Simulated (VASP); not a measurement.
# Hf7GeO15 (a cell with a defect) in VASP: a series of runs

Runs on Hf7GeO15 (a cell with a defect). Level: PBE. Tasks: single point.

All numbers are computed with VASP 6.6.1; they aren't measurements. Logs are shortened: lines on timing, memory, paths and dates and some standing lists are left out, and cuts for length are marked.

## (1) The cell of the first run

The cell holds a defect, 23 atoms: a = 7.192 Å, b = 7.352 Å, c = 7.330 Å, α = 58.66°, β = 60.82°, γ = 60.52°.

## (2) Single point, PBE

Contents of INCAR:

```
SYSTEM = Hf7GeO15
  PREC = Accurate
  ENCUT = 520
  EDIFF = 1E-6
  ISMEAR = -1
  SIGMA = 0.01
  LREAL = .False.
  LASPH = .True.
  NELM = 120
  ALGO = Normal
  ISIF = 2
  LWAVE = .False.
  LCHARG = .True.
  GGA = PE
  LELF = .True.
  LVHAR = .True.
  NBANDS = 104
  GGA_COMPAT = .False.
```

Contents of KPOINTS:

```
Automatic mesh
0
Gamma
  1 1 1
  0 0 0
```

Contents of POSCAR:

```
Hf7GeO15
1.0
    0.0000000000      5.0697034800      5.1017273300
    5.2943205200      0.0000000000      5.1017273300
    5.2943205200      5.0697034800      0.0000000000
Hf Ge O
7 1 15
Direct
    0.2381908805      0.0176552115      0.0180564533
    0.2604883703      0.4778094172      0.9978655010
    0.7944841015      0.9713335162      0.5061986753
    0.2351002875      0.0283759654      0.4834508101
    0.7186728534      0.5189742398     -0.0069838928
    0.2440974399      0.4975060907      0.4670212704
    0.7451417943      1.0058008614      1.0015349166
    0.7003790952      0.4806220855      0.5007187647
    0.0101658853      0.3446549201      0.0680331655
    0.5875792975      0.8202156581      0.3721054294
    0.3748766718      0.4446604633      0.6914637999
    0.9155123953      0.9861468609      0.1635130391
    0.1473415545      0.3665945755      0.3467003574
    0.6161297010      0.8733707189      0.8672377247
    0.3463915074      0.6572928663      0.1095158270
    0.8698974404      0.1259168538      0.6150864506
    0.1479175754      0.8487903376      0.4041373941
    0.6274696043      0.3586424857      0.9101694373
    0.3863164958      0.1129381361      0.1144498725
    0.9005612415      0.5991966846      0.6499335815
    0.2441714143      0.1109428211      0.7068556071
    0.0444597380      0.7750587759      0.8856723730
    0.5903403916      0.2967364173      0.3505033912
```

Potentials or basis: VASP PAW PBE potentials, release 64 (Hf_pv, Ge_d, O).

Command:

```
> cat potpaw_PBE.64/Hf_pv/POTCAR potpaw_PBE.64/Ge_d/POTCAR potpaw_PBE.64/O/POTCAR > POTCAR
> mpirun -np 1 vasp_gam > vasp.out
```

OUTCAR:

```text
SYSTEM = Hf7GeO15
   PREC = Accurate
   ENCUT = 520
   EDIFF = 1E-6
   ISMEAR = -1
   LREAL = .False.
   LASPH = .True.
   NELM = 120
   ISIF = 2
   GGA = PE

 ion  position               nearest neighbor table
   1  0.238  0.018  0.018-  21 2.00  19 2.03  12 2.11  15 2.17   9 2.25  14 2.28  17 2.31   2 3.39
                             3 3.43   4 3.44   6 3.51   7 3.55   5 3.61   7 3.65   6 3.73   5 3.74
   2  0.260  0.478  0.998-  22 1.97  13 2.08  11 2.09  19 2.17   9 2.18  18 2.19  15 2.28   4 3.37
                             1 3.39   5 3.44   6 3.46   7 3.50   5 3.77   7 3.83   4 3.83
   3  0.794  0.971  0.506-  16 2.05  17 2.10  23 2.13  12 2.18  14 2.19  20 2.22   4 3.31   5 3.41
                             6 3.42   1 3.43   7 3.60   7 3.75   5 3.84
   4  0.235  0.028  0.483-  13 2.02  21 2.06  17 2.11  16 2.18  10 2.21  19 2.22  22 2.63   3 3.31
                             2 3.37   6 3.42   1 3.44   7 3.65   7 3.71   2 3.83
   5  0.719  0.519  0.993-  18 2.02   9 2.02  20 2.10  14 2.11  15 2.22  23 2.25   3 3.41   2 3.44
                             6 3.48   1 3.61   7 3.65   7 3.71   1 3.74   2 3.77   3 3.84
   6  0.244  0.498  0.467-  11 2.06  13 2.08  20 2.11  15 2.13  17 2.16  23 2.17  21 2.44   8 3.35
                             4 3.42   3 3.42   2 3.46   5 3.48   1 3.51   1 3.73
   7  0.745  0.006  0.002-  12 2.00  22 2.09  18 2.12  19 2.14  10 2.28  16 2.30  14 2.36   2 3.50
                             1 3.55   3 3.60   1 3.65   5 3.65   4 3.65   4 3.71   5 3.71   3 3.75
   8  0.700  0.481  0.501-  10 2.02  11 2.13  16 2.14   6 3.35
   9  0.010  0.345  0.068-   5 2.02   2 2.18   1 2.25
  10  0.588  0.820  0.372-   8 2.02   4 2.21   7 2.28
  11  0.375  0.445  0.691-   6 2.06   2 2.09   8 2.13
  12  0.916  0.986  0.164-   7 2.00   1 2.11   3 2.18
  13  0.147  0.367  0.347-   4 2.02   2 2.08   6 2.08
  14  0.616  0.873  0.867-   5 2.11   3 2.19   1 2.28   7 2.36
  15  0.346  0.657  0.110-   6 2.13   1 2.17   5 2.22   2 2.28
  16  0.870  0.126  0.615-   3 2.05   8 2.14   4 2.18   7 2.30
  17  0.148  0.849  0.404-   3 2.10   4 2.11   6 2.16   1 2.31
  18  0.627  0.359  0.910-   5 2.02   7 2.12   2 2.19
  19  0.386  0.113  0.114-   1 2.03   7 2.14   2 2.17   4 2.22
  20  0.901  0.599  0.650-   5 2.10   6 2.11   3 2.22
  21  0.244  0.111  0.707-   1 2.00   4 2.06   6 2.44
  22  0.044  0.775  0.886-   2 1.97   7 2.09   4 2.63
  23  0.590  0.297  0.351-   3 2.13   6 2.17   5 2.25

  LATTYP: Found a face centered orthorhombic cell.
 ALAT       =    10.1394069600
 B/A-ratio  =     1.0063167107
 C/A-ratio  =     1.0443057549

  Lattice vectors:

 A1 = (  -5.2943205200,   0.0000000000,  -5.1017273300)
 A2 = (  -5.2943205200,   5.0697034800,   0.0000000000)
 A3 = (   0.0000000000,   5.0697034800,  -5.1017273300)

Analysis of symmetry for initial positions (statically):
=====================================================================
 Subroutine PRICEL returns:
 Original cell was already a primitive cell.

 Routine SETGRP: Setting up the symmetry group for a
 face centered orthorhombic supercell.

 Subroutine GETGRP returns: Found  1 space group operations
 (whereof  1 operations were pure point group operations)
 out of a pool of  8 trial point group operations.

The static configuration has the point symmetry C_1 .

Analysis of symmetry for dynamics (positions and initial velocities):
=====================================================================
 Subroutine PRICEL returns:
 Original cell was already a primitive cell.

 Routine SETGRP: Setting up the symmetry group for a
 face centered orthorhombic supercell.

 Subroutine GETGRP returns: Found  1 space group operations
 (whereof  1 operations were pure point group operations)
 out of a pool of  8 trial point group operations.

The dynamic configuration has the point symmetry C_1 .

 Subroutine INISYM returns: Found  1 space group operations
 (whereof  1 operations are pure point group operations),
 and found     1 'primitive' translations

----------------------------------------------------------------------------------------

                                     Primitive cell

  volume of cell :     273.8672

  direct lattice vectors                    reciprocal lattice vectors
     0.000000000  5.069703480  5.101727330    -0.094440825  0.098625097  0.098006022
     5.294320520  0.000000000  5.101727330     0.094440825 -0.098625097  0.098006022
     5.294320520  5.069703480  0.000000000     0.094440825  0.098625097 -0.098006022

  length of vectors
     7.192323347  7.352377270  7.330192572     0.168080813  0.168080813  0.168080813

  position of ions in fractional coordinates (direct lattice)
     0.238190880  0.017655211  0.018056453
     0.260488370  0.477809417  0.997865501
     0.794484101  0.971333516  0.506198675
     0.235100288  0.028375965  0.483450810
     0.718672853  0.518974240  0.993016107
     0.244097440  0.497506091  0.467021270
[... 15 lines left out ...]
     0.044459738  0.775058776  0.885672373
     0.590340392  0.296736417  0.350503391

  ion indices of the primitive-cell ions
   primitive index   ion index
                 1           1
                 2           2
                 3           3
                 4           4
                 5           5
                 6           6
[... 15 lines left out ...]
                22          22
                23          23

----------------------------------------------------------------------------------------

 KPOINTS: Automatic mesh

Automatic generation of k-mesh.
 Grid dimensions read from file:
 generate k-points for:    1    1    1

 Generating k-lattice:

  Cartesian coordinates                     Fractional coordinates (reciprocal lattice)
    -0.094440825  0.098625097  0.098006022     1.000000000 -0.000000000  0.000000000
     0.094440825 -0.098625097  0.098006022    -0.000000000  1.000000000  0.000000000
     0.094440825  0.098625097 -0.098006022     0.000000000  0.000000000  1.000000000

  Length of vectors
     0.168080813  0.168080813  0.168080813

  Shift w.r.t. Gamma in fractional coordinates (k-lattice)
     0.000000000  0.000000000  0.000000000

 Subroutine IBZKPT returns following result:
 ===========================================

 Found      1 irreducible k-points:

 Following reciprocal coordinates:
            Coordinates               Weight
  0.000000  0.000000  0.000000      1.000000
   k-points           NKPTS =      1   k-points in BZ     NKDIM =      1   number of bands    NBANDS=    104
   number of dos      NEDOS =    301   number of ions     NIONS =     23
   total plane-waves  NPLWV = 169344
   dimension x,y,z NGX =    54 NGY =   56 NGZ =   56
   dimension x,y,z NGXF=   108 NGYF=  112 NGZF=  112
   ions per type =               7   1  15
   NGX,Y,Z   is equivalent  to a cutoff of  12.48, 12.66, 12.70 a.u.
   NGXF,Y,Z  is equivalent  to a cutoff of  24.96, 25.32, 25.40 a.u.
 SYSTEM =  Hf7GeO15
   PREC   = accura    normal or accurate (medium, high low for compatibility)
   ISTART =      0    job   : 0-new  1-cont  2-samecut
   ICHARG =      2    charge: 1-file 2-atom 10-const
   ISPIN  =      1    spin polarized calculation?
   LNONCOLLINEAR =      F non collinear calculations
   LSORBIT =      F    spin-orbit coupling
   LASPH  =      T    aspherical Exc in radial PAW
   ENCUT  =  520.0 eV  38.22 Ry    6.18 a.u.  13.37 13.67 13.63*2*pi/ulx,y,z
   NELM   =    120;   NELMIN=  2; NELMDL= -5     # of ELM steps
   EDIFF  = 0.1E-05   stopping-criterion for ELM
   LREAL  =      F    real-space projection
   EDIFFG = 0.1E-04   stopping-criterion for IOM
   NSW    =      0    number of steps for IOM
   IBRION =     -1    ionic relax: 0-MD 1-quasi-New 2-CG
   NFREE  =      0    steps in history (QN), initial steepest desc. (CG)
   ISIF   =      2    stress and relaxation
   ISYM   =      2    0-nonsym 1-usesym 2-fastsym
   POTIM  = 0.5000    time-step for ionic-motion
   TEBEG  =    0.0;   TEEND  =   0.0 temperature during run
   PSTRESS=    0.0 pullay stress
   NELECT =     174.0000    total number of electrons
   NUPDOWN=      -1.0000    fix difference up-down
   EMIN   =  10.00;   EMAX   =-10.00  energy-range for DOS
   EFERMI =   0.00;   METHOD = LEGACY
   ISMEAR =    -1;   SIGMA  =   0.01  broadening in eV -4-tet -1-fermi 0-gaus
   EFERMI_NEDOS =   21; number of points for ismear=-14 and -15
   IALGO  =     38    algorithm
   IMIX   =      4    mixing-type and parameters
     AMIX     =   0.40;   BMIX     =  1.00
     AMIX_MAG =   1.60;   BMIX_MAG =  1.00
  volume/ion in A,a.u.               =      11.91        80.35
  Fermi-wavevector in a.u.,A,eV,Ry     =   1.407380  2.659562 26.949294  1.980717
  Thomas-Fermi vector in A             =   2.529645
   LORBIT       =      0    0 simple, 1 ext, 2 COOP (PROOUT), +10 PAW based schemes
   GGA     = PE    functional components
   LHFCALC =     F    Hartree Fock is set to
   AEXX    =    0.0000 exact exchange contribution
   IVDW    =     0    specifies the selected vdW correction
   LEPSILON=     F    determine dielectric tensor
   LRPA    =     F    only Hartree local field effects (RPA)
 non-spin polarized calculation
  energy-cutoff  :      520.00
  volume of cell :      273.87
 maximum number of plane-waves:      3694
 NGX is ok and might be reduce to    54
   NGX = 27   NGY = 27   NGZ = 27

 number of electron     173.9999994 magnetization

 Free energy of the ion-electron system (eV)
  ---------------------------------------------------
  ext. energy  EPLUGINS =         0.00000000
  ---------------------------------------------------
  free energy    TOTEN  =      -221.14914339 eV

  energy without entropy =     -221.14914339  energy(sigma->0) =     -221.14914339

 E-fermi :   4.4198     XC(G=0): -11.3257

 val. band max:        4.0629526592   @ k =   0.0000   0.0000   0.0000
 cond. band min:       6.6268135201   @ k =   0.0000   0.0000   0.0000
 fundamental gap:      2.5638608610
 Fermi energy:         4.4198296259

 k-point     1 :       0.0000    0.0000    0.0000
  band No.  band energies     occupation
      1     -26.8108      2.00000
      2     -26.6375      2.00000
      3     -26.6021      2.00000
      4     -26.5909      2.00000
      5     -26.5075      2.00000
      6     -26.4816      2.00000
[... 91 lines left out ...]
     98       8.7313      0.00000
     99       8.9169      0.00000
 [bands above 99 left out]

------------------------ aborting loop because EDIFF is reached ----------------------------------------

  FORCE on cell =-STRESS in cart. coord.  units (eV):
  Direction    XX          YY          ZZ          XY          YZ          ZX
  --------------------------------------------------------------------------------------
  -------------------------------------------------------------------------------------
  Total       -9.0330306      3.8208082      7.1597199      0.5560010      3.1342620      6.9645938
  in kB      -52.8450165     22.3524840     41.8857783      3.2527159     18.3360530     40.7442515
  external PRESSURE =       3.7977486 kB  Pullay stress =       0.0000000 kB

 VOLUME and BASIS-vectors are now :
 -----------------------------------------------------------------------------
  energy-cutoff  :      520.00
  volume of cell :      273.87
      direct lattice vectors                 reciprocal lattice vectors
     0.000000000  5.069703480  5.101727330    -0.094440825  0.098625097  0.098006022
     5.294320520  0.000000000  5.101727330     0.094440825 -0.098625097  0.098006022
     5.294320520  5.069703480  0.000000000     0.094440825  0.098625097 -0.098006022

 POSITION                                       TOTAL-FORCE (eV/Angst)
 -----------------------------------------------------------------------------------
      0.18907      1.29910      1.30526        -0.021686      0.031863     -0.062346
      7.81270      6.37948      3.76659        -0.116833     -0.017445     -0.114223
      7.82253      6.59408      9.00872        -0.051914      0.079337      0.048730
      2.70978      3.64284      1.34418        -0.111362     -0.016654      0.119131
      8.00496      8.67776      6.31414        -0.200103     -0.068241     -0.036970
      5.10652      3.60516      3.78346        -0.078831     -0.116446     -0.032999
[... 15 lines left out ...]
      8.79244      4.71549      4.18096         0.146631      0.111291     -0.244114
      3.42669      4.76980      4.52562        -0.059019     -0.059845      0.010803
 -----------------------------------------------------------------------------------
    total drift:                               -0.000181      0.000366     -0.000021

  FREE ENERGIE OF THE ION-ELECTRON SYSTEM (eV)
  ---------------------------------------------------
  free  energy   TOTEN  =      -221.1491433890 eV

  energy  without entropy=     -221.1491433890  energy(sigma->0) =     -221.14914339
```

Run time: 58 s. Hardware: 1 thread of Intel Xeon 6975P-C (Granite Rapids), shared host; peak memory 0.4 GiB.

What came out:

| Quantity | Value |
| --- | --- |
| Free energy | -221.1491 eV |
| Pressure | 0.4 GPa |
| Largest force | 1.462 eV/Å |

Forces in eV/Å, atoms in the order of the input:
```
Hf  -0.022  0.032 -0.062
Hf  -0.117 -0.017 -0.114
Hf  -0.052  0.079  0.049
Hf  -0.111 -0.017  0.119
Hf  -0.200 -0.068 -0.037
Hf  -0.079 -0.116 -0.033
Hf   0.151 -0.024  0.014
Ge  -0.291 -0.243 -0.170
O   -0.089 -0.059  0.101
O    1.418  0.288  0.208
O    0.003 -0.100  0.044
O   -0.043 -0.064  0.145
O   -0.191  0.131  0.089
O   -0.048  0.172 -0.068
O   -0.053  0.064 -0.023
O   -0.058  0.079 -0.113
O    0.014 -0.047 -0.017
O   -0.098 -0.093  0.036
O   -0.176 -0.108  0.025
O   -0.009  0.031  0.049
O   -0.037  0.027 -0.008
O    0.147  0.111 -0.244
O   -0.059 -0.060  0.011
```

Stress tensor (GPa, compression positive):
```
-5.28  0.33  4.07
 0.33  2.24  1.83
 4.07  1.83  4.19
```

Caveat: the k points lie up to 1.06 Å⁻¹ apart; spin-orbit coupling is left out, which moves the levels of the heavy elements.

(Part 1 of 2 ends here.)
